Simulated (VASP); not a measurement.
# BePd (Pm-3m) in VASP: elastic constants with PBEsol

Aim: the elastic constants of BePd with PBEsol.

All numbers are computed with VASP 6.6.1; they aren't measurements. Logs are shortened: lines on timing, memory, paths and dates and some standing lists are left out, and cuts for length are marked.

## Step 1: The cell of the first run

The structure is cubic, space group Pm-3m (No. 221). The conventional cell has a = 2.736 Å, b = 2.736 Å, c = 2.736 Å, α = 90.00°, β = 90.00°, γ = 90.00°. Within 3.1 Å of Be (site symmetry m-3m) lie 8 Pd at 2.37 Å and 6 Be at 2.74 Å. Pd (site symmetry m-3m) has 8 Be at 2.37 Å and 6 Pd at 2.74 Å within 3.1 Å.

## Step 2: Elastic constants, PBEsol

INCAR

```
PREC = Accurate ; ENCUT = 600
EDIFF = 1E-8 ; ISMEAR = -1
SIGMA = 0.05 ; LREAL = F
LASPH = T ; NELM = 80
ALGO = Normal ; ISIF = 3
LWAVE = F ; LCHARG = F
GGA = PS ; IBRION = 6
NFREE = 2 ; POTIM = 0.015
NSW = 1
```

KPOINTS

```
Automatic mesh
0
Gamma
  16 16 16
```

POSCAR

```
BePd
1.0
    2.7356663388      0.0000000000      0.0000000000
    0.0000000000      2.7356663388      0.0000000000
    0.0000000000      0.0000000000      2.7356663388
Be Pd
1 1
Direct
    0.0000000000      0.0000000000      0.0000000000
    0.5000000000      0.5000000000      0.5000000000
```

Potentials or basis: VASP PAW PBE potentials, release 64 (Be, Pd).

Command:

```bash
$ cat potpaw_PBE.64/Be/POTCAR potpaw_PBE.64/Pd/POTCAR > POTCAR
$ mpirun -np 1 vasp_std > vasp.out
```

OUTCAR:

```text
PREC = Accurate
   ENCUT = 600
   EDIFF = 1E-8
   ISMEAR = -1
   LREAL = F
   LASPH = T
   NELM = 80
   ISIF = 3
   GGA = PS
   IBRION = 6
   NFREE = 2
   POTIM = 0.015
   NSW = 1

 ion  position               nearest neighbor table
   1  0.000  0.000  0.000-   2 2.37   2 2.37   2 2.37   2 2.37   2 2.37   2 2.37   2 2.37   2 2.37

   2  0.500  0.500  0.500-   1 2.37   1 2.37   1 2.37   1 2.37   1 2.37   1 2.37   1 2.37   1 2.37

  LATTYP: Found a simple cubic cell.
 ALAT       =     2.7356663388

  Lattice vectors:

 A1 = (   2.7356663388,   0.0000000000,   0.0000000000)
 A2 = (   0.0000000000,   2.7356663388,   0.0000000000)
 A3 = (   0.0000000000,   0.0000000000,   2.7356663388)

Analysis of symmetry for initial positions (statically):
=====================================================================
 Subroutine PRICEL returns:
 Original cell was already a primitive cell.

 Routine SETGRP: Setting up the symmetry group for a
 simple cubic supercell.

 Subroutine GETGRP returns: Found 48 space group operations
 (whereof 48 operations were pure point group operations)
 out of a pool of 48 trial point group operations.

The static configuration has the point symmetry O_h .

Analysis of symmetry for dynamics (positions and initial velocities):
=====================================================================
 Subroutine PRICEL returns:
 Original cell was already a primitive cell.

 Routine SETGRP: Setting up the symmetry group for a
 simple cubic supercell.

 Subroutine GETGRP returns: Found 48 space group operations
 (whereof 48 operations were pure point group operations)
 out of a pool of 48 trial point group operations.

The dynamic configuration has the point symmetry O_h .

 Subroutine INISYM returns: Found 48 space group operations
 (whereof 48 operations are pure point group operations),
 and found     1 'primitive' translations

----------------------------------------------------------------------------------------

                                     Primitive cell

  volume of cell :      20.4734

  direct lattice vectors                    reciprocal lattice vectors
     2.735666339  0.000000000  0.000000000     0.365541655  0.000000000  0.000000000
     0.000000000  2.735666339  0.000000000     0.000000000  0.365541655  0.000000000
     0.000000000  0.000000000  2.735666339     0.000000000  0.000000000  0.365541655

  length of vectors
     2.735666339  2.735666339  2.735666339     0.365541655  0.365541655  0.365541655

  position of ions in fractional coordinates (direct lattice)
     0.000000000  0.000000000  0.000000000
     0.500000000  0.500000000  0.500000000

  ion indices of the primitive-cell ions
   primitive index   ion index
                 1           1
                 2           2

----------------------------------------------------------------------------------------

 KPOINTS: Automatic mesh

Automatic generation of k-mesh.
 Grid dimensions read from file:
 generate k-points for:   16   16   16

 Generating k-lattice:

  Cartesian coordinates                     Fractional coordinates (reciprocal lattice)
     0.022846353  0.000000000  0.000000000     0.062500000  0.000000000  0.000000000
     0.000000000  0.022846353  0.000000000     0.000000000  0.062500000  0.000000000
     0.000000000  0.000000000  0.022846353     0.000000000  0.000000000  0.062500000

  Length of vectors
     0.022846353  0.022846353  0.022846353

  Shift w.r.t. Gamma in fractional coordinates (k-lattice)
     0.000000000  0.000000000  0.000000000

 Subroutine IBZKPT returns following result:
 ===========================================

 Found    165 irreducible k-points:

 Following reciprocal coordinates:
            Coordinates               Weight
  0.000000  0.000000  0.000000      1.000000
  0.062500  0.000000  0.000000      6.000000
  0.125000  0.000000  0.000000      6.000000
  0.187500  0.000000  0.000000      6.000000
  0.250000  0.000000  0.000000      6.000000
  0.312500  0.000000  0.000000      6.000000
[... 16 lines left out ...]
  0.437500  0.125000  0.000000     24.000000
  0.500000  0.125000  0.000000     12.000000
 [... further k-points ...]
[... 37 lines left out ...]
     AMIX     =   0.40;   BMIX     =  1.00
     AMIX_MAG =   1.60;   BMIX_MAG =  1.00
  volume/ion in A,a.u.               =      10.24        69.08
  Fermi-wavevector in a.u.,A,eV,Ry     =   1.370057  2.589033 25.538918  1.877057
  Thomas-Fermi vector in A             =   2.495878
   LORBIT       =      0    0 simple, 1 ext, 2 COOP (PROOUT), +10 PAW based schemes
   GGA     = PS    functional components
   LHFCALC =     F    Hartree Fock is set to
   AEXX    =    0.0000 exact exchange contribution
   IVDW    =     0    specifies the selected vdW correction
   LEPSILON=     F    determine dielectric tensor
   LRPA    =     F    only Hartree local field effects (RPA)
 finite differences with symmetry
 non-spin polarized calculation
  energy-cutoff  :      600.00
  volume of cell :       20.47
 maximum number of plane-waves:       707
 NGX is ok and might be reduce to    24
   NGX = 11   NGY = 11   NGZ = 11

--------------------------------------- Ionic step        1  -------------------------------------------

 number of electron      11.9999997 magnetization

 Free energy of the ion-electron system (eV)
  ---------------------------------------------------
  ext. energy  EPLUGINS =         0.00000000
  ---------------------------------------------------
  free energy    TOTEN  =       -11.14885004 eV

  energy without entropy =      -11.14284522  energy(sigma->0) =      -11.14584763

------------------------ aborting loop because EDIFF is reached ----------------------------------------

  FORCE on cell =-STRESS in cart. coord.  units (eV):
  Direction    XX          YY          ZZ          XY          YZ          ZX
  --------------------------------------------------------------------------------------
  -------------------------------------------------------------------------------------
  Total        1.9365378      1.9365378      1.9365378     -0.0000000     -0.0000000     -0.0000000
  in kB      151.5469412    151.5469412    151.5469412     -0.0000000     -0.0000000     -0.0000000
  external PRESSURE =     151.5469412 kB  Pullay stress =       0.0000000 kB
[... 89 lines left out ...]
  FREE ENERGIE OF THE ION-ELECTRON SYSTEM (eV)
  ---------------------------------------------------
  free  energy   TOTEN  =       -11.1150072546 eV

  energy  without entropy=      -11.1095397027  energy(sigma->0) =      -11.11227348

[... ionic steps 4 to 14 ...]

--------------------------------------- Ionic step       15  -------------------------------------------

 number of electron      11.9999997 magnetization

------------------------ aborting loop because EDIFF is reached ----------------------------------------
[... 67 lines left out ...]
--------------------------------------- Ionic step       17  -------------------------------------------

 number of electron      11.9999998 magnetization

 Free energy of the ion-electron system (eV)
  ---------------------------------------------------
  ext. energy  EPLUGINS =         0.00000000
  ---------------------------------------------------
  free energy    TOTEN  =       -11.14819033 eV

  energy without entropy =      -11.14218661  energy(sigma->0) =      -11.14518847

 E-fermi :  11.1135     XC(G=0): -12.9459

 val. band max:       11.0993043518   @ k =   0.5000   0.1875   0.0625
 cond. band min:      11.1161001321   @ k =   0.1250   0.0000   0.5000
 fundamental gap:      0.0167957803
 Fermi energy:        11.1135300704

 k-point     1 :       0.0000    0.0000    0.0000
  band No.  band energies     occupation
      1       0.7310      2.00000
      2       4.8226      2.00000
      3       4.8228      2.00000
      4       8.5721      2.00000
      5       8.5722      2.00000
      6       8.5722      2.00000
      7      16.5698      0.00000
      8      16.5698      0.00000
      9      16.5718      0.00000
     10      26.0048      0.00000
[... 287 lines left out ...]
 k-point    24 :       0.5000    0.1250    0.0000
  band No.  band energies     occupation
      1       3.7452      2.00000
      2       5.2985      2.00000
      3       5.5893      2.00000
      4       6.8753      2.00000
      5       7.5165      2.00000
      6       8.5159      2.00000
      7      11.1168      0.96756
      8      20.1502      0.00000
      9      21.6433      0.00000
     10      23.5539      0.00000

 [... further k-points ...]

------------------------ aborting loop because EDIFF is reached ----------------------------------------

  FORCE on cell =-STRESS in cart. coord.  units (eV):
  Direction    XX          YY          ZZ          XY          YZ          ZX
  --------------------------------------------------------------------------------------
  -------------------------------------------------------------------------------------
  Total        1.9366151      1.9396691      1.9396691      0.0000000      0.0000000      0.0000000
  in kB      151.5529929    151.7919857    151.7919857      0.0000000      0.0000000      0.0000000
  external PRESSURE =     151.7123215 kB  Pullay stress =       0.0000000 kB
[... 17 lines left out ...]
  FREE ENERGIE OF THE ION-ELECTRON SYSTEM (eV)
  ---------------------------------------------------
  free  energy   TOTEN  =       -11.1481903307 eV

  energy  without entropy=      -11.1421866145  energy(sigma->0) =      -11.14518847

 INTERNAL STRAIN TENSORS FROM STRAINED CELLS
 ============================================

 INTERNAL STRAIN TENSOR FOR ION    1 for displacements in x,y,z  (eV/Angst):
          X           Y           Z          XY          YZ          ZX
  --------------------------------------------------------------------------------
  x     0.00000     0.00000     0.00000     0.00000     0.00000     0.00000
  y     0.00000     0.00000     0.00000     0.00000     0.00000     0.00000
  z     0.00000     0.00000     0.00000     0.00000     0.00000     0.00000

 INTERNAL STRAIN TENSORS FROM DISPLACED ATOMS
 ============================================

 INTERNAL STRAIN TENSOR FOR ION    1 for displacements in x,y,z  (eV/Angst):
          X           Y           Z          XY          YZ          ZX
  --------------------------------------------------------------------------------
  x     0.00000     0.00000     0.00000     0.00000     0.00000     0.00000
  y     0.00000     0.00000     0.00000     0.00000     0.00000     0.00000
  z     0.00000     0.00000     0.00000     0.00000     0.00000     0.00000

 INTERNAL STRAIN TENSOR FOR ION    2 for displacements in x,y,z  (eV/Angst):
          X           Y           Z          XY          YZ          ZX
  --------------------------------------------------------------------------------
  x     0.00000     0.00000     0.00000     0.00000     0.00000     0.00000
  y     0.00000     0.00000     0.00000     0.00000     0.00000     0.00000
  z     0.00000     0.00000     0.00000     0.00000     0.00000     0.00000

 Eigenvectors and eigenvalues of the dynamical matrix
 ----------------------------------------------------

   1 f  =   13.139263 THz    82.556425 2PiTHz  438.278643 cm-1    54.339602 meV
             X         Y         Z           dx          dy          dz
      0.000000  0.000000  0.000000    -0.000000    0.955187    0.097532
      1.367833  1.367833  1.367833    -0.000000   -0.278027   -0.028389
[... 21 lines left out ...]
   6 f/i=    0.000607 THz     0.003811 2PiTHz    0.020232 cm-1     0.002508 meV
             X         Y         Z           dx          dy          dz
      0.000000  0.000000  0.000000    -0.278699   -0.017800    0.010715
      1.367833  1.367833  1.367833    -0.957497   -0.061152    0.036812

--------------------------------------------------------------------------------------------------------

 ELASTIC MODULI CONTR FROM IONIC RELAXATION (kBar)
 Direction    XX          YY          ZZ          XY          YZ          ZX
 --------------------------------------------------------------------------------
 XX           0.0000      0.0000      0.0000      0.0000      0.0000      0.0000
 YY           0.0000      0.0000      0.0000      0.0000      0.0000      0.0000
 ZZ           0.0000      0.0000      0.0000      0.0000      0.0000      0.0000
 XY           0.0000      0.0000      0.0000      0.0000      0.0000      0.0000
 YZ           0.0000      0.0000      0.0000      0.0000      0.0000      0.0000
 ZX           0.0000      0.0000      0.0000      0.0000      0.0000      0.0000
 --------------------------------------------------------------------------------

 TOTAL ELASTIC MODULI (kBar)
 Direction    XX          YY          ZZ          XY          YZ          ZX
 --------------------------------------------------------------------------------
 XX        3000.8136   2176.2643   2176.2643     -0.0000     -0.0000      0.0000
 YY        2176.2643   3000.8136   2176.2643      0.0000     -0.0000      0.0000
 ZZ        2176.2643   2176.2643   3000.8136     -0.0000      0.0000      0.0000
 XY          -0.0000      0.0000     -0.0000   1125.3225      0.0000      0.0000
 YZ          -0.0000     -0.0000      0.0000      0.0000   1125.3225      0.0000
 ZX           0.0000      0.0000      0.0000      0.0000      0.0000   1125.3225
 --------------------------------------------------------------------------------
```

It took 9 min on 1 thread of Intel Xeon 6975P-C (Granite Rapids), shared host; peak memory 0.65 GiB.

Results:

```yaml
Elastic_constants_C11_C12_C44: 315, 233, 113 GPa
Voigt_bulk_modulus: 260 GPa
Highest_phonon_frequency_at_Γ: 438 cm⁻¹
```

Phonon frequencies in cm⁻¹ (negative: imaginary):
```tsv
q point	frequencies
(0.000, 0.000, 0.000)	0 0 0 438 438 438
```

Elastic tensor in Voigt notation (GPa, in the Cartesian axes of the cell as first typed):
```
315 233 233   0   0   0
233 315 233   0   0   0
233 233 315   0   0   0
  0   0   0 113   0   0
  0   0   0   0 113   0
  0   0   0   0   0 113
```

Clamped-ion elastic tensor (GPa):
```
315 233 233   0   0   0
233 315 233   0   0   0
233 233 315   0   0   0
  0   0   0 113   0   0
  0   0   0   0 113   0
  0   0   0   0   0 113
```

Pressure term: the cell is under a pressure of 15.2 GPa, the mean of the first three numbers on the first "in kB" line of OUTCAR. VASP's IBRION = 6 tables leave the pressure out of the nine constants of the upper-left block (C11, C12, …, C33). This is a convention, and it matters only for a stressed cell: the moduli and the test of stability need the slopes of stress against strain, which include it. So 15.2 GPa was added to those nine, and the others, such as C44, are unchanged. That makes C11 315 GPa in place of 300, and the Voigt bulk modulus 260 GPa in place of 245. The table in the OUTCAR excerpt is as VASP printed it.

Caveat: the cell is under stress, which shifts elastic constants; the PAW data sets were made with another functional, which shifts forces and pressure a little.
